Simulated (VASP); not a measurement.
# Vibrations of TiS3: a test of the settings, part 3 of 3

How far do the zone-centre frequencies of TiS3 depend on the numerical settings? The starting structure is a computed structure from the Materials Project.

VASP 6.6.1.

Results so far: reference Ag (8) 543.7 cm⁻¹; a 3×4×2 mesh Ag (8) 525.6 cm⁻¹.

### Step 4. Modes with a cutoff of 270 eV

Level of this step: LDA; plane waves and PAW (Ti_sv, S) (VASP).

Against step 2 the input has ENCUT = 270.

The input, INCAR:

```
SYSTEM = TiS3
PREC = Accurate
ENCUT = 270
EDIFF = 1E-08
NELM = 100
ISMEAR = 0
SIGMA = 0.03
LREAL = .FALSE.
ALGO = Normal
GGA = CA
NBANDS = 38
LASPH = .TRUE.
LORBIT = 11
LWAVE = .FALSE.
LCHARG = .FALSE.
KPAR = 8
IBRION = 6
NFREE = 2
POTIM = 0.015
NSW = 1
ISIF = 2
```

The input, POSCAR:

```
TiS3
1.0
    4.8536534374      0.0000000000     -0.0149824048
    0.0000000000      3.3408741962      0.0000000000
   -1.0557324884      0.0000000000      8.5010540830
Ti S
2 6
Direct
    0.7154603349      0.2500000000      0.3442698057
    0.2845396651      0.7500000000      0.6557301943
    0.4647920525      0.7500000000      0.1739146178
    0.5352079475      0.2500000000      0.8260853822
    0.7619937542      0.7500000000      0.5520826047
    0.2380062458      0.2500000000      0.4479173953
    0.1174615433      0.2500000000      0.8307795876
    0.8825384567      0.7500000000      0.1692204124
```

The input, KPOINTS:

```
Automatic mesh
0
Gamma
4 6 4
0 0 0
```

PAW data sets: Ti_sv and S (LDA family, release 64).

The run is started by

```sh
mpirun -np 8 vasp_std
```

The log of the run:

```text
[banner, memory and clock lines left out]
running    8 mpi-ranks, on    1 nodes
[...]
[... a notice as in an earlier step ...]

 LDA part: xc-table for (Slater(with rela. corr.)+CA(PZ))
 , standard interpolation
 POSCAR, INCAR and KPOINTS ok, starting setup
[...]
entering main loop
       N       E                     dE             d eps       ncg     rms          rms(c)
DAV:   1     0.455426497420E+03    0.45543E+03   -0.20203E+04  3224   0.102E+03
DAV:   2    -0.180246006190E+00   -0.45561E+03   -0.43939E+03  3512   0.336E+02
DAV:   3    -0.553522063105E+02   -0.55172E+02   -0.54320E+02  4564   0.111E+02
DAV:   4    -0.597153445739E+02   -0.43631E+01   -0.43534E+01  4552   0.271E+01
[...]
DAV:  16    -0.538409709130E+02    0.10317E-06   -0.37761E-06  4182   0.121E-02    0.313E-03
DAV:  17    -0.538409708158E+02    0.97256E-07   -0.36047E-07  4272   0.397E-03    0.161E-03
DAV:  18    -0.538409708109E+02    0.49031E-08   -0.86990E-08  4006   0.165E-03
   1 F= -.53840971E+02 E0= -.53840876E+02  d E =-.190176E-03
[... from here on, the cycles between the ionic steps are left out ...]
   2 F= -.53839509E+02 E0= -.53839409E+02  d E =-.200338E-03
   3 F= -.53839504E+02 E0= -.53839410E+02  d E =-.188023E-03
   5 F= -.53840004E+02 E0= -.53839922E+02  d E =-.162389E-03
   7 F= -.53838775E+02 E0= -.53838612E+02  d E =-.327243E-03
   9 F= -.53839397E+02 E0= -.53839296E+02  d E =-.200809E-03
  11 F= -.53840671E+02 E0= -.53840578E+02  d E =-.187226E-03
  13 F= -.53840754E+02 E0= -.53840658E+02  d E =-.191467E-03
  15 F= -.53840040E+02 E0= -.53839960E+02  d E =-.160147E-03
  17 F= -.53840741E+02 E0= -.53840666E+02  d E =-.151520E-03
  19 F= -.53839227E+02 E0= -.53839181E+02  d E =-.925976E-04
  21 F= -.53839409E+02 E0= -.53839313E+02  d E =-.192111E-03
  23 F= -.53840704E+02 E0= -.53840610E+02  d E =-.187589E-03
  24 F= -.53840678E+02 E0= -.53840592E+02  d E =-.170547E-03
  25 F= -.53840145E+02 E0= -.53840041E+02  d E =-.208632E-03
 Finite differences progress:
  Degree of freedom:  12/ 12
  Displacement:        2/  2
  Total:              24/ 24
```

Run time: 2.7 min. Hardware: 8 MPI ranks of AMD EPYC 9R45, shared host; peak memory 2.3 GiB; 19 min of CPU time.

OUTCAR, selected parts (step 4):

```text
  Total       -0.6911832     -0.7319516     -0.6903290      0.0000000      0.0000000     -0.0649590
  in kB       -8.0365308     -8.5105536     -8.0265983      0.0000000      0.0000000     -0.7552923
  external PRESSURE =      -8.1912276 kB  Pullay stress =       0.0000000 kB

 POSITION                                       TOTAL-FORCE (eV/Angst)
 -----------------------------------------------------------------------------------
      3.10914      0.83522      2.91594         0.000659      0.000000      0.007121
      0.68878      2.50566      5.57013         0.042478      0.000000     -0.078350
      2.07233      2.50566      1.47149        -0.031029      0.000000     -0.026343
      1.72559      0.83522      7.01458         0.034744      0.000000      0.048056
      3.11560      2.50566      4.68187        -0.001289      0.000000      0.011607
      0.68232      0.83522      3.80420        -0.000139      0.000000     -0.035345
     -0.30696      0.83522      7.04574        -0.075997      0.000000      0.092849
      4.10488      2.50566      1.42533         0.030573      0.000000     -0.019594
 -----------------------------------------------------------------------------------
    total drift:                                0.000011      0.000001      0.000062

  FREE ENERGIE OF THE ION-ELECTRON SYSTEM (eV)
  ---------------------------------------------------
  free  energy   TOTEN  =       -53.8401454061 eV

  energy  without entropy=      -53.8399367742  energy(sigma->0) =      -53.84004109

[... 1 part as in an earlier step ...]

[... 2 further parts left out ...]
[key lines of the parts left out:]
E-fermi :   6.5483
```

With a cutoff of 270 eV the modes are at the top Ag (8) 542.9, Bu (6) 539.4 cm⁻¹, at the bottom Ag (1) 79.2, Bg (1) -98.0 cm⁻¹, with 17 more of the listed ones between; the largest shift is +10.7 cm⁻¹, in Bg (1), from the reference. Imaginary, given as negative numbers: Bg (1).

### Step 5. Modes with a 6×8×4 mesh

Against step 2 the input has a 6×8×4 mesh.

Changes to INCAR since step 4:

```diff
@@ -2,3 +2,3 @@
 PREC = Accurate
-ENCUT = 270
+ENCUT = 450
 EDIFF = 1E-08
```

POSCAR is that of step 4.

The input, KPOINTS:

```
Automatic mesh
0
Gamma
6 8 4
0 0 0
```

The run is started by

```sh
mpirun -np 8 vasp_std
```

The log of the run:

```text
[... set-up lines as in an earlier step ...]
 entering main loop
       N       E                     dE             d eps       ncg     rms          rms(c)
DAV:   1     0.606320184654E+03    0.60632E+03   -0.26382E+04  5400   0.145E+03
DAV:   2     0.306198476719E+02   -0.57570E+03   -0.55478E+03  5596   0.417E+02
DAV:   3    -0.531722028226E+02   -0.83792E+02   -0.81519E+02  8206   0.140E+02
DAV:   4    -0.597135607417E+02   -0.65414E+01   -0.65197E+01  8320   0.364E+01
[...]
DAV:  16    -0.539214692405E+02    0.35205E-07   -0.35170E-06  7266   0.116E-02    0.252E-03
DAV:  17    -0.539214691835E+02    0.56979E-07   -0.31608E-07  7892   0.386E-03    0.192E-03
DAV:  18    -0.539214691873E+02   -0.37362E-08   -0.39629E-08  6088   0.121E-03
   1 F= -.53921469E+02 E0= -.53921391E+02  d E =-.156762E-03
[... from here on, the cycles between the ionic steps are left out ...]
   2 F= -.53920036E+02 E0= -.53919952E+02  d E =-.168401E-03
   3 F= -.53920023E+02 E0= -.53919947E+02  d E =-.150744E-03
   5 F= -.53920445E+02 E0= -.53920376E+02  d E =-.138426E-03
   7 F= -.53919328E+02 E0= -.53919207E+02  d E =-.242591E-03
   9 F= -.53920040E+02 E0= -.53919960E+02  d E =-.160009E-03
  11 F= -.53921162E+02 E0= -.53921085E+02  d E =-.154072E-03
  13 F= -.53921106E+02 E0= -.53921024E+02  d E =-.165038E-03
  15 F= -.53920498E+02 E0= -.53920433E+02  d E =-.131098E-03
  17 F= -.53921143E+02 E0= -.53921078E+02  d E =-.129220E-03
  19 F= -.53919866E+02 E0= -.53919827E+02  d E =-.771680E-04
  21 F= -.53920064E+02 E0= -.53919988E+02  d E =-.151917E-03
  23 F= -.53921197E+02 E0= -.53921120E+02  d E =-.154208E-03
  24 F= -.53921125E+02 E0= -.53921051E+02  d E =-.147804E-03
  25 F= -.53920712E+02 E0= -.53920630E+02  d E =-.165149E-03
 Finite differences progress:
  Degree of freedom:  12/ 12
  Displacement:        2/  2
  Total:              24/ 24
```

Elapsed: 10 min, on 8 MPI ranks; peak memory 4.8 GiB; 73 min of CPU time.

Parts of OUTCAR (step 5):

```text
  Total       -0.1184773     -0.0798812      0.3276720      0.0000000      0.0000000     -0.0548987
  in kB       -1.3775598     -0.9287956      3.8099099      0.0000000      0.0000000     -0.6383190
  external PRESSURE =       0.5011848 kB  Pullay stress =       0.0000000 kB

 POSITION                                       TOTAL-FORCE (eV/Angst)
 -----------------------------------------------------------------------------------
      3.10914      0.83522      2.91594         0.000724      0.000000      0.002684
      0.68878      2.50566      5.57013         0.041203      0.000000     -0.073588
      2.07233      2.50566      1.47149        -0.038575      0.000000     -0.016283
      1.72559      0.83522      7.01458         0.041591      0.000000      0.038761
      3.11560      2.50566      4.68187         0.001442      0.000000      0.002825
      0.68232      0.83522      3.80420        -0.002314      0.000000     -0.026114
     -0.30696      0.83522      7.04574        -0.082453      0.000000      0.087643
      4.10488      2.50566      1.42533         0.038382      0.000000     -0.015928
 -----------------------------------------------------------------------------------
    total drift:                               -0.000047      0.000001     -0.000198

  FREE ENERGIE OF THE ION-ELECTRON SYSTEM (eV)
  ---------------------------------------------------
  free  energy   TOTEN  =       -53.9207124413 eV

  energy  without entropy=      -53.9205472928  energy(sigma->0) =      -53.92062987

[... 1 part as in an earlier step ...]

[... 2 further parts left out ...]
[key lines of the parts left out:]
E-fermi :   6.5450
```

With a 6×8×4 mesh the modes are at the top Ag (8) 538.5, Bu (6) 534.6 cm⁻¹, at the bottom Bg (1) 80.8, Ag (1) 77.5 cm⁻¹, with 17 more of the listed ones between; Bg (1), imaginary with the reference, turns real.

### Step 6. The runs compared

| run | Ag (8) | Bu (6) | Bu (5) | Ag (7) | Au (1) | Bu (1) | Ag (1) | Bg (1) | imaginary modes, each partner counted | core minutes |
| --- | --- | --- | --- | --- | --- | --- | --- | --- | --- | --- |
| reference | 543.7 | 540.1 | 405.5 | 358.8 | 88.8 | 87.4 | 78.5 | -108.7 | 1 | 42.8 |
| a 3×4×2 mesh | 525.6 | 520.8 | 400.1 | 332.9 | 45.6 | 75.4 | 72.8 | -198.7 | 1 | 14.7 |
| a cutoff of 270 eV | 542.9 | 539.4 | 406.4 | 361.0 | 90.2 | 88.4 | 79.2 | -98.0 | 1 | 21.5 |
| a 6×8×4 mesh | 538.5 | 534.6 | 404.7 | 365.4 | 90.3 | 85.6 | 77.5 | 80.8 | 0 | 80.3 |

Modes are in cm⁻¹, degenerate ones as one, matched between runs by symmetry and order. A number in brackets counts the listed modes of one symmetry from the lowest. The symmetry labels come from an automatic analysis and can be wrong where levels nearly coincide. Between the highest four and the lowest four, 13 more are left out. Core minutes are wall time times ranks of the run shown, on a shared host.

### Step 7. Summary of results

| Quantity | Value |
| --- | --- |
| Ag (8), reference | 543.7 cm⁻¹ |
| Bg (1), reference | -108.7 cm⁻¹ |
| Ag (8), a 3×4×2 mesh | 525.6 cm⁻¹ |
| Bg (1), a 3×4×2 mesh | -198.7 cm⁻¹ |
| Ag (8), a cutoff of 270 eV | 542.9 cm⁻¹ |
| Bg (1), a cutoff of 270 eV | -98.0 cm⁻¹ |
| Ag (8), a 6×8×4 mesh | 538.5 cm⁻¹ |
| Bg (1), a 6×8×4 mesh | 80.8 cm⁻¹ |

**Reading.** The largest change comes with a 6×8×4 mesh: Bg (1) turns real. On finer settings the modes change by up to +189.5 cm⁻¹ in Bg (1) with a 6×8×4 mesh, not denser along every axis. So the reference isn't converged for Bg (1). Imaginary modes appear with reference, a 3×4×2 mesh and a cutoff of 270 eV but not with a 6×8×4 mesh, so they hang on the settings and say nothing certain on the cell. The frequencies are harmonic, and the splitting of polar modes by their long-range field is left out. Further runs on this material are not shown.

[Lines on the potential files, build, host, timing and source positions are cut from VASP's logs without a mark.]

[Logs are printed without paths, hosts, clocks, repeated set-up lines and the standing remarks that a program may print on its own settings, such as how far it seeks lower states.]

[Hosts, paths, dates, database ids (printed as entryN), source tags and the programs' standing remarks are cut or masked in the printed files.]
